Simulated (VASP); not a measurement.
# Sn2Ir (Fm-3m) in VASP: notebook, part 2 of 2

VASP 6.6.1. The steps go on from the part before.

### Step 3. Single point, r2SCAN

This run uses another cell than the first one, of 21.09 Å³/atom.

POSCAR reads:

```
Sn2Ir
1.0
    0.0000000000      3.1625239600      3.1625239600
    3.1625239600      0.0000000000      3.1625239600
    3.1625239600      3.1625239600      0.0000000000
Sn Ir
2 1
Direct
    0.2500000000      0.2500000000      0.2500000000
    0.7500000000      0.7500000000      0.7500000000
    0.0000000000      0.0000000000      0.0000000000
```

INCAR.step1 reads:

```
PREC     = Accurate       # precision mode
ENCUT    = 520            # plane-wave cutoff, eV
ISMEAR   = -1             # smearing method
SIGMA    = 0.1            # smearing width, eV
LREAL    = False          # projectors in reciprocal space
LASPH    = True           # aspherical terms in the spheres
NELM     = 60             # most SCF steps
NBANDS   = 26             # bands
GGA      = PE             # functional
ALGO     = Normal         # electronic algorithm
EDIFF    = 1E-4           # SCF threshold, eV
LWAVE    = True           # write WAVECAR
LCHARG   = False          # write CHGCAR
```

INCAR.step2 reads:

```
PREC     = Accurate       # precision mode
ENCUT    = 520            # plane-wave cutoff, eV
EDIFF    = 1E-6           # SCF threshold, eV
ISMEAR   = -1             # smearing method
SIGMA    = 0.1            # smearing width, eV
LREAL    = False          # projectors in reciprocal space
LASPH    = True           # aspherical terms in the spheres
NELM     = 60             # most SCF steps
ALGO     = Normal         # electronic algorithm
ISIF     = 2              # what is computed and relaxed
LWAVE    = False          # write WAVECAR
LCHARG   = False          # write CHGCAR
METAGGA  = R2SCAN         # meta-GGA
LMIXTAU  = True         
NBANDS   = 26             # bands
ISTART   = 1
```

KPOINTS reads:

```
Automatic mesh
0
Gamma
  9 9 9
```

Potentials or basis: VASP PAW PBE potentials, release 64 (Sn_d, Ir).

Run with:

```bash
$ cat potpaw_PBE.64/Sn_d/POTCAR potpaw_PBE.64/Ir/POTCAR > POTCAR
$ cp INCAR.step1 INCAR
$ mpirun -np 1 vasp_std > vasp.out
$ cp INCAR.step2 INCAR
$ mpirun -np 1 vasp_std > vasp.out
```

OUTCAR:

```text
PREC = Accurate
   ENCUT = 520
   EDIFF = 1E-6
   ISMEAR = -1
   LREAL = False
   LASPH = True
   NELM = 60
   ISIF = 2
   METAGGA = R2SCAN
   ISTART = 1

 ion  position               nearest neighbor table
   1  0.250  0.250  0.250-   3 2.74   3 2.74   3 2.74   3 2.74   2 3.16   2 3.16   2 3.16   2 3.16
                             2 3.16   2 3.16
   2  0.750  0.750  0.750-   3 2.74   3 2.74   3 2.74   3 2.74   1 3.16   1 3.16   1 3.16   1 3.16
                             1 3.16   1 3.16
   3  0.000  0.000  0.000-   2 2.74   2 2.74   2 2.74   1 2.74   2 2.74   1 2.74   1 2.74   1 2.74

  LATTYP: Found a face centered cubic cell.
 ALAT       =     6.3250479200

  Lattice vectors:

 A1 = (   0.0000000000,   3.1625239600,   3.1625239600)
 A2 = (   3.1625239600,   0.0000000000,   3.1625239600)
 A3 = (   3.1625239600,   3.1625239600,   0.0000000000)

Analysis of symmetry for initial positions (statically):
=====================================================================
 Subroutine PRICEL returns:
 Original cell was already a primitive cell.

 Routine SETGRP: Setting up the symmetry group for a
 face centered cubic supercell.

 Subroutine GETGRP returns: Found 48 space group operations
 (whereof 48 operations were pure point group operations)
 out of a pool of 48 trial point group operations.

The static configuration has the point symmetry O_h .

Analysis of symmetry for dynamics (positions and initial velocities):
=====================================================================
 Subroutine PRICEL returns:
 Original cell was already a primitive cell.

 Routine SETGRP: Setting up the symmetry group for a
 face centered cubic supercell.

 Subroutine GETGRP returns: Found 48 space group operations
 (whereof 48 operations were pure point group operations)
 out of a pool of 48 trial point group operations.

The dynamic configuration has the point symmetry O_h .

 Subroutine INISYM returns: Found 48 space group operations
 (whereof 48 operations are pure point group operations),
 and found     1 'primitive' translations

----------------------------------------------------------------------------------------

                                     Primitive cell

  volume of cell :      63.2603

  direct lattice vectors                    reciprocal lattice vectors
     0.000000000  3.162523960  3.162523960    -0.158101569  0.158101569  0.158101569
     3.162523960  0.000000000  3.162523960     0.158101569 -0.158101569  0.158101569
     3.162523960  3.162523960  0.000000000     0.158101569  0.158101569 -0.158101569

  length of vectors
     4.472484276  4.472484276  4.472484276     0.273839950  0.273839950  0.273839950

  position of ions in fractional coordinates (direct lattice)
     0.250000000  0.250000000  0.250000000
     0.750000000  0.750000000  0.750000000
     0.000000000  0.000000000  0.000000000

  ion indices of the primitive-cell ions
   primitive index   ion index
                 1           1
                 2           2
                 3           3

----------------------------------------------------------------------------------------

 KPOINTS: Automatic mesh

Automatic generation of k-mesh.
 Grid dimensions read from file:
 generate k-points for:    9    9    9

 Generating k-lattice:

  Cartesian coordinates                     Fractional coordinates (reciprocal lattice)
    -0.017566841  0.017566841  0.017566841     0.111111111  0.000000000  0.000000000
     0.017566841 -0.017566841  0.017566841     0.000000000  0.111111111  0.000000000
     0.017566841  0.017566841 -0.017566841     0.000000000  0.000000000  0.111111111

  Length of vectors
     0.030426661  0.030426661  0.030426661

  Shift w.r.t. Gamma in fractional coordinates (k-lattice)
     0.000000000  0.000000000  0.000000000

 Subroutine IBZKPT returns following result:
 ===========================================

 Found     35 irreducible k-points:

 Following reciprocal coordinates:
            Coordinates               Weight
  0.000000  0.000000  0.000000      1.000000
  0.111111  0.000000  0.000000      8.000000
  0.222222  0.000000  0.000000      8.000000
  0.333333  0.000000  0.000000      8.000000
  0.444444  0.000000  0.000000      8.000000
  0.111111  0.111111  0.000000      6.000000
[... 16 lines left out ...]
 -0.333333  0.333333  0.000000     12.000000
  0.444444  0.444444  0.000000      6.000000
 [... further k-points ...]
   k-points           NKPTS =     35   k-points in BZ     NKDIM =     35   number of bands    NBANDS=     26
   number of dos      NEDOS =    301   number of ions     NIONS =      3
   total plane-waves  NPLWV =  46656
   dimension x,y,z NGX =    36 NGY =   36 NGZ =   36
   dimension x,y,z NGXF=    72 NGYF=   72 NGZF=   72
   ions per type =               2   1
   NGX,Y,Z   is equivalent  to a cutoff of  13.38, 13.38, 13.38 a.u.
   NGXF,Y,Z  is equivalent  to a cutoff of  26.76, 26.76, 26.76 a.u.
 SYSTEM =  unknown system
   PREC   = accura    normal or accurate (medium, high low for compatibility)
   ISTART =      1    job   : 0-new  1-cont  2-samecut
   ICHARG =      0    charge: 1-file 2-atom 10-const
   ISPIN  =      1    spin polarized calculation?
   LNONCOLLINEAR =      F non collinear calculations
   LSORBIT =      F    spin-orbit coupling
   LASPH  =      T    aspherical Exc in radial PAW
   ENCUT  =  520.0 eV  38.22 Ry    6.18 a.u.   8.32  8.32  8.32*2*pi/ulx,y,z
   NELM   =     60;   NELMIN=  2; NELMDL=  0     # of ELM steps
   EDIFF  = 0.1E-05   stopping-criterion for ELM
   LREAL  =      F    real-space projection
   EDIFFG = 0.1E-04   stopping-criterion for IOM
   NSW    =      0    number of steps for IOM
   IBRION =     -1    ionic relax: 0-MD 1-quasi-New 2-CG
   NFREE  =      0    steps in history (QN), initial steepest desc. (CG)
   ISIF   =      2    stress and relaxation
   ISYM   =      2    0-nonsym 1-usesym 2-fastsym
   POTIM  = 0.5000    time-step for ionic-motion
   TEBEG  =    0.0;   TEEND  =   0.0 temperature during run
   PSTRESS=    0.0 pullay stress
   NELECT =      37.0000    total number of electrons
   NUPDOWN=      -1.0000    fix difference up-down
   EMIN   =  10.00;   EMAX   =-10.00  energy-range for DOS
   EFERMI =   0.00;   METHOD = LEGACY
   ISMEAR =    -1;   SIGMA  =   0.10  broadening in eV -4-tet -1-fermi 0-gaus
   EFERMI_NEDOS =   21; number of points for ismear=-14 and -15
   IALGO  =     38    algorithm
   IMIX   =      4    mixing-type and parameters
     AMIX     =   0.40;   BMIX     =  1.00
     AMIX_MAG =   1.60;   BMIX_MAG =  1.00
  volume/ion in A,a.u.               =      21.09       142.30
  Fermi-wavevector in a.u.,A,eV,Ry     =   1.369089  2.587202 25.502812  1.874404
  Thomas-Fermi vector in A             =   2.494995
   LORBIT       =      0    0 simple, 1 ext, 2 COOP (PROOUT), +10 PAW based schemes
   METAGGA = R2SCAN    functional components
   LHFCALC =     F    Hartree Fock is set to
   AEXX    =    0.0000 exact exchange contribution
   IVDW    =     0    specifies the selected vdW correction
   LEPSILON=     F    determine dielectric tensor
   LRPA    =     F    only Hartree local field effects (RPA)
 non-spin polarized calculation
  energy-cutoff  :      520.00
  volume of cell :       63.26
 maximum number of plane-waves:      1720
 NGX is ok and might be reduce to    36
   NGX = 17   NGY = 17   NGZ = 17

 number of electron      37.0000002 magnetization

 Free energy of the ion-electron system (eV)
  ---------------------------------------------------
  ext. energy  EPLUGINS =         0.00000000
  ---------------------------------------------------
  free energy    TOTEN  =      -102.80072459 eV

  energy without entropy =     -102.76556391  energy(sigma->0) =     -102.78314425

 E-fermi :   9.0133     XC(G=0): -12.3976

 val. band max:        9.0082347277   @ k =  -0.3333   0.2222   0.0000
 cond. band min:       9.0349993528   @ k =   0.4444   0.0000   0.0000
 fundamental gap:      0.0267646251
 Fermi energy:         9.0132747656

 k-point     1 :       0.0000    0.0000    0.0000
  band No.  band energies     occupation
      1     -13.2493      2.00000
      2     -13.2493      2.00000
      3     -13.1238      2.00000
      4     -13.1238      2.00000
      5     -13.1238      2.00000
      6     -12.9470      2.00000
[... 18 lines left out ...]
     25      13.9275      0.00000
     26      13.9275      0.00000
[... 644 lines left out ...]
      4     -13.0371      2.00000
      5     -13.0371      2.00000
      6     -13.0209      2.00000
[... 18 lines left out ...]
     25      18.8958      0.00000
     26      20.2529      0.00000

 [... further k-points ...]

------------------------ aborting loop because EDIFF is reached ----------------------------------------

  FORCE on cell =-STRESS in cart. coord.  units (eV):
  Direction    XX          YY          ZZ          XY          YZ          ZX
  --------------------------------------------------------------------------------------
  -------------------------------------------------------------------------------------
  Total        1.1977135      1.1977135      1.1977135      0.0000000      0.0000000     -0.0000000
  in kB       30.3341651     30.3341651     30.3341651      0.0000000      0.0000000     -0.0000000
  external PRESSURE =      30.3341651 kB  Pullay stress =       0.0000000 kB

 VOLUME and BASIS-vectors are now :
 -----------------------------------------------------------------------------
  energy-cutoff  :      520.00
  volume of cell :       63.26
      direct lattice vectors                 reciprocal lattice vectors
     0.000000000  3.162523960  3.162523960    -0.158101569  0.158101569  0.158101569
     3.162523960  0.000000000  3.162523960     0.158101569 -0.158101569  0.158101569
     3.162523960  3.162523960  0.000000000     0.158101569  0.158101569 -0.158101569

 POSITION                                       TOTAL-FORCE (eV/Angst)
 -----------------------------------------------------------------------------------
      1.58126      1.58126      1.58126        -0.000000     -0.000000      0.000000
      4.74379      4.74379      4.74379         0.000000      0.000000     -0.000000
      0.00000      0.00000      0.00000         0.000000      0.000000      0.000000
 -----------------------------------------------------------------------------------
    total drift:                                0.000000      0.000000      0.000000

  FREE ENERGIE OF THE ION-ELECTRON SYSTEM (eV)
  ---------------------------------------------------
  free  energy   TOTEN  =      -102.8007245867 eV

  energy  without entropy=     -102.7655639101  energy(sigma->0) =     -102.78314425
```

Run time: 1.8 min. Hardware: 1 thread of Intel Xeon 6975P-C (Granite Rapids), shared host; peak memory 0.24 GiB.

What came out:

- Free energy: -102.8007 eV
- Pressure: 3.0 GPa
- Band gap on the k mesh: zero (an odd number of electrons rules out a gap without spin polarisation)

Caveat: the cell stands under pressure; the PAW data sets were made with another functional, which shifts forces and pressure a little; spin-orbit coupling is left out, which moves the levels of the heavy elements.
